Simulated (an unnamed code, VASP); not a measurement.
# Cross-check of AlRu between VASP and the unnamed code, part 2 of 2

One calculation is typed for both programs; each brings its own data sets. How far apart do they land? The cell is taken from a series of runs on this material, whose earlier steps may have relaxed, scaled, displaced or heated it; both programs get it as it stands.

VASP 6.6.1 and the unnamed code.

So far: Starting point; VASP: zone-centre phonons, PBEsol.

**3. The unnamed code: zone-centre phonons, PBEsol**

Level of this step: the unnamed code beside VASP: Kohn-Sham DFT, plane waves, PBEsol (unnamed code).

The unnamed code runs on its PAW soft_1 files.

The same cell, functional, mesh and smearing now go to the unnamed code, which takes its cutoff from its data sets.

input.yaml reads:

```yaml
crystal:
  lattice:
    - [3.0059456428, 0.0, 0.0]
    - [0.0, 3.0059456428, 0.0]
    - [0.0, 0.0, 2.8867262547]
  atoms:
    - { symbol: Al, position: [0.0, 0.0, 0.0] }
    - { symbol: Ru, position: [0.5, 0.5, 0.5] }
kpoints:
  mp_grid: { grid: [16, 16, 16] }
hamiltonian:
  xc: pbesol
  pseudopotentials: { kind: paw, paw: { folder: soft_1 }, xc_functional: pbe }
scf:
  occupations: { method: methfessel_paxton, width: 0.2 }
output:
  eigenvalues: true
phonons:
  method: dfpt
```

Run with:

```
> dft run input.yaml --threads 4 --pin off --max-ram 10240MiB --backend cpu --events-out ev --progress --plain --runs-dir out
```

Numbers of over 12 decimals in the logs are rounded to 6 here.

The log of the run:

```text
zone centre: on kpoints.mp_grid the ground state, and the responses unless they are solved on pairs of k-points, stand on 729 of the mesh's 4096 k-points, reduced under 8 symmetry operations, with k and −k counted as one. Each operation leaves every solved displacement unchanged or reverses it
Engine: dft, x86_64-unknown-linux-gnu
Pseudopotentials: kind: paw
Pseudopotential: Al, paw, valence charge 3, recommended cutoff 420 eV (normal), soft_1/Al.paw
Pseudopotential: Ru, paw, valence charge 16, recommended cutoff 420 eV (normal), soft_1/Ru.paw
Functional definition: PBEsol
  exchange = pbesol_x
  correlation = pbesol_c
Crystal: 2 atoms, lattice volume = 26.084 Å³
Basis set: ecut = 420 eV, 489 PW (Γ), exchange–correlation on 48×48×40 points (8 copies of the dense FFT grid, shifted against one another)
Bands: 14, of which v1, the nominal top of the filled ones, is band 10 counted from 1 (9 counted from 0)
Symmetry: 16 space group operations
k-points: 729 of 4096 (irreducible under 8 space group operations)
Non-local potential: Al, projectors of the file, l = 0: 2, l = 1: 2, l = 2: 1
Non-local potential: Ru, projectors of the file, l = 0: 3, l = 1: 2, l = 2: 2, l = 3: 1
PAW form: soft (Blöchl's): semilocal exchange-correlation on the pseudo side does not see the compensation charge
PAW frozen core: Al, regenerated for the run's functional, and the local potential with it (the file was generated under x = pbe(κ = 0.804, μ = 0.219515), c = pbe(β = 0.066725))
PAW frozen core: Ru, regenerated for the run's functional, and the local potential with it (the file was generated under x = pbe(κ = 0.804, μ = 0.219515), c = pbe(β = 0.066725))
PAW one-centre angular grid: Al, 110 points (default); XC on 64 Gauss nodes
PAW one-centre angular grid: Ru, 590 points (default); XC on 64 Gauss nodes
Initial density: superposition of atomic densities (chi_scale 0.1, normalization cell, long waves kept (reshape's long-wave potential 0.00 eV rms))
Initial wavefunctions: pseudopotential atomic-orbital guess
Functional: x = pbesol(κ = 0.804, μ = 0.123457), c = pbesol(β = 0.046)
SCF iter   1: F=—  HF=-6343.361677 eV  |F-HF|=—  |Δ(HF+E_count)|=         —  Δρ=1.17e-1  dr2=4.22e0  ethr=3.10e-3  ⟨swp⟩=4.9  Hψ=49022  notcnv=0
preconditioner: auto → none  [metal: Δε(μ)=0.001 eV  Ē_g=8.981 eV  σ=0.200 eV  W_gap=0.00  n_scr=6 (ndim 8)  ℏωp=24.1 eV  f_vac=0.000  D(μ)=1.39/eV (n_scr^D=18)  sad-step TF]
SCF iter   2: F=—  HF=-6342.698830 eV  |F-HF|=—  |Δ(HF+E_count)|=   6.63e-1  S|Δr|=    0.00e0  Δρ=6.96e-2  dr2=1.56e0  ethr=3.10e-3  ⟨swp⟩=2.9  Hψ=23612  notcnv=0  defer=58
SCF iter   3: F=—  HF=-6342.331533 eV  |F-HF|=—  |Δ(HF+E_count)|=   3.67e-1  S|Δr|=    0.00e0  Δρ=3.87e-3  dr2=3.71e-3  ethr=3.10e-3  ⟨swp⟩=2.2  Hψ=17196  notcnv=0  defer=58
SCF iter   4: F=—  HF=-6342.331063 eV  |F-HF|=—  |Δ(HF+E_count)|=   4.70e-4  S|Δr|=    0.00e0  Δρ=4.52e-4  dr2=1.08e-5  ethr=1.95e-5  ⟨swp⟩=1.5  Hψ=17112  notcnv=0  defer=58
SCF iter   5: F=—  HF=-6342.331075 eV  |F-HF|=—  |Δ(HF+E_count)|=   1.14e-5  S|Δr|=    0.00e0  Δρ=1.13e-4  dr2=2.69e-6  ethr=5.66e-8  ⟨swp⟩=2.0  Hψ=17046  notcnv=0  defer=58
SCF iter   6: F=—  HF=-6342.331074 eV  |F-HF|=—  |Δ(HF+E_count)|=   7.22e-7  S|Δr|=    0.00e0  Δρ=2.07e-5  dr2=8.95e-8  ethr=1.42e-8  ⟨swp⟩=2.1  Hψ=15772  notcnv=0  defer=58
SCF iter   7: F=—  HF=-6342.331071 eV  |F-HF|=—  |Δ(HF+E_count)|=   2.55e-6  S|Δr|=    0.00e0  Δρ=4.60e-6  dr2=4.00e-9  ethr=4.71e-10  ⟨swp⟩=2.8  Hψ=17696  notcnv=0  defer=58
SCF iter   8: F=-6342.331071 eV  HF=-6342.331071 eV  |F-HF|=7.28e-12  |Δ(HF+E_count)|=   1.33e-9  S|Δr|=    0.00e0  Δρ=2.14e-7  dr2=8.09e-12  ethr=1.00e-12  ⟨swp⟩=4.7  Hψ=51256  notcnv=0
the search or the solves at the SCF's close seem to have found levels that the self-consistency loop had missed (the run counts 2). By its estimate they hold under 1e-12 electrons; where the run keeps them, the occupations were computed again with them
SCF 1 converged in 8 iterations: F = -6342.331071 eV  dr2 = 8.09e-12
  greatest PAW one-centre occupation: 1.000 electrons in one spin orbital (limit 2), on the Ru atom at site 1 (counted from 0), in its partial waves of l = 0
DFPT response loops at Γ: preconditioner auto → Kerker (q_TF=auto, 2.588 Å⁻¹) (partly filled bands, converged f_vac=0.000); β = 1.00, the filter's whole step (`scf.mixing.beta` (0.50) is not read by the response loops under this deck's `scf.mixing.preconditioner`; to damp them name `kerker` or `kerker_dos`, under which they read `scf.mixing.beta`, and type it under 1.00, their step now; both keys bind the ground state too); Broyden in place of MSR1
SCF converged after 8 iterations
Stability not checked: this state was not tested for a lower state beside it, because cold or Methfessel-Paxton smearing, or corrected tetrahedra, fill the levels in a way that the test cannot read (fill_not_monotonic; see scf.lower_state_search)
Free energy (F): -6342.331071 eV
Harris-Foulkes:  -6342.331071 eV  (|F-HF|=7.28e-12)
Internal energy: -6342.329850 eV  (E = F + TS)
E sigma→0 (E₀):  -6342.330766 eV
Entropy (-TS):   -0.001221 eV (-0.611 meV/atom)
Fermi energy:    16.417436 eV
--- Per-component energies (eV) ---
  E_band       = -115.051825
  E_kinetic    = 489.360935
  E_local      = -1788.892952  (includes V_loc(G=0)·N_el)
  E_nonlocal   = 427.609060
  E_hartree    = 648.361544
  E_xc         = -208.746493
  E_vxc        = -246.777012  (∫ρ·V_xc dr)
  E_paw        = -3898.703597  (= ΣΔE_a)
  E_vpaw       = -293.075532  (= ΣTr[D̂ρ^β])
  E_aug_tail   = 0.000655  (compensation charges beyond the density's cutoff)
  E_ewald      = -2011.591438
  E_core_change = 0.272436  (= ΣΔE_core)
  E_smearing   = -0.001221  (= −TS)
  E_closure    = 0.000000  (closes the sum)
  Σ components = -6342.331071   (vs F -6342.331071, Δ=0.00e0)
--- Band table (eV; the first three rows and the last of 729) ---
  k-point 0: bands = [... 6 lower, 12.6552, 16.4171, 16.6945, 16.6945, 22.1685, 22.1685, 23.4486, 27.3405]
  k-point 1: bands = [... 6 lower, 12.6979, 16.4292, 16.5736, 16.5736, 22.3399, 22.3399, 22.9808, 27.4066]
  k-point 2: bands = [... 6 lower, 12.8087, 16.2602, 16.2602, 16.4639, 21.9820, 22.8055, 22.8055, 26.9214]
  k-point 728: bands = [... 6 lower, 11.6751, 17.9393, 18.2346, 19.1636, 20.4682, 20.4682, 20.7381, 24.8209]
--- Phonons (Γ-DFPT): 4 representative perturbations + reference, on 729 of 4096 k-points (Σ response iterations 12) ---
  k mesh reduced under 8 symmetry operations, with k and −k counted as one. Each operation leaves every solved displacement unchanged or reverses it
  ASR residual: 2.245e-4 → 0.000e0 eV/Å²; symmetrization residual: 8.911e-7 eV/Å²
  ASR residual per site (eV/Å²): 4.27e-5 2.24e-4
  Γ frequencies (cm⁻¹): 0.00 0.00 0.00 320.93 330.30 330.30
  non-analytic LO–TO correction: not included (Born effective charges unavailable; polar crystals: no LO–TO splitting at Γ)
```

Run time: 19 s. Hardware: 4 threads of Intel Xeon Platinum 8488C (Sapphire Rapids), shared host; peak memory 1 GiB.

The column dr2 measures how far the density is from self-consistency, as an energy; F and HF (Harris–Foulkes) agree once it is small.

**4. Differences**

Known differences besides the potentials themselves: the data sets hold 19 valence electrons in the unnamed code (on its PAW soft_1 files) and 17 in VASP; the cutoff is 420 eV in the unnamed code and 500 eV in VASP; the unnamed code makes its cores anew for this functional, VASP keeps those of its PBE data sets. Total energies have different zeros and are not compared.

Both answers:

```tsv
quantity	unnamed code	VASP	difference
optical mode 1 (cm⁻¹)	320.9	322.5	-0.50 %
optical mode 2 to 3 (cm⁻¹)	330.3	332.0	-0.52 %
```

Modes are paired by rising frequency, not by their patterns, so a pair may set unlike modes beside each other; they are those without the splitting of longitudinal modes.

**5. Results**

| Property | Result |
| --- | --- |
| r.m.s. difference of the optical zone-centre modes, each program's sorted by frequency (zone-centre phonons, PBEsol) | 1.7 cm⁻¹ |
| difference in optical mode 2 to 3 (zone-centre phonons, PBEsol) | -0.5 % |

**Reading.** The r.m.s. difference of the optical zone-centre modes, each program's sorted by frequency is 1.7 cm⁻¹ (zone-centre phonons, PBEsol). The data sets hold unlike numbers of valence electrons (19 in the unnamed code and 17 in VASP), so part of the differences may come from the potentials. Among the rows given in per cent, the largest difference of the zone-centre phonons, PBEsol pair is in optical mode 2 to 3, -0.5 %. Such differences can come from data sets, numerical settings and the points named under the comparisons, not from the functional's error against experiment.

[Lines on the potential files, build, host, timing and source positions are cut from VASP's logs without a mark.]

[Logs are printed without paths, hosts, clocks, repeated set-up lines and the standing remarks that a program may print on its own settings, such as how far it seeks lower states.]

[Hosts, paths, dates, database ids (printed as entryN), source tags and the programs' standing remarks are cut or masked in the printed files.]

[VASP runs that did not converge can be left out without a line of their own.]
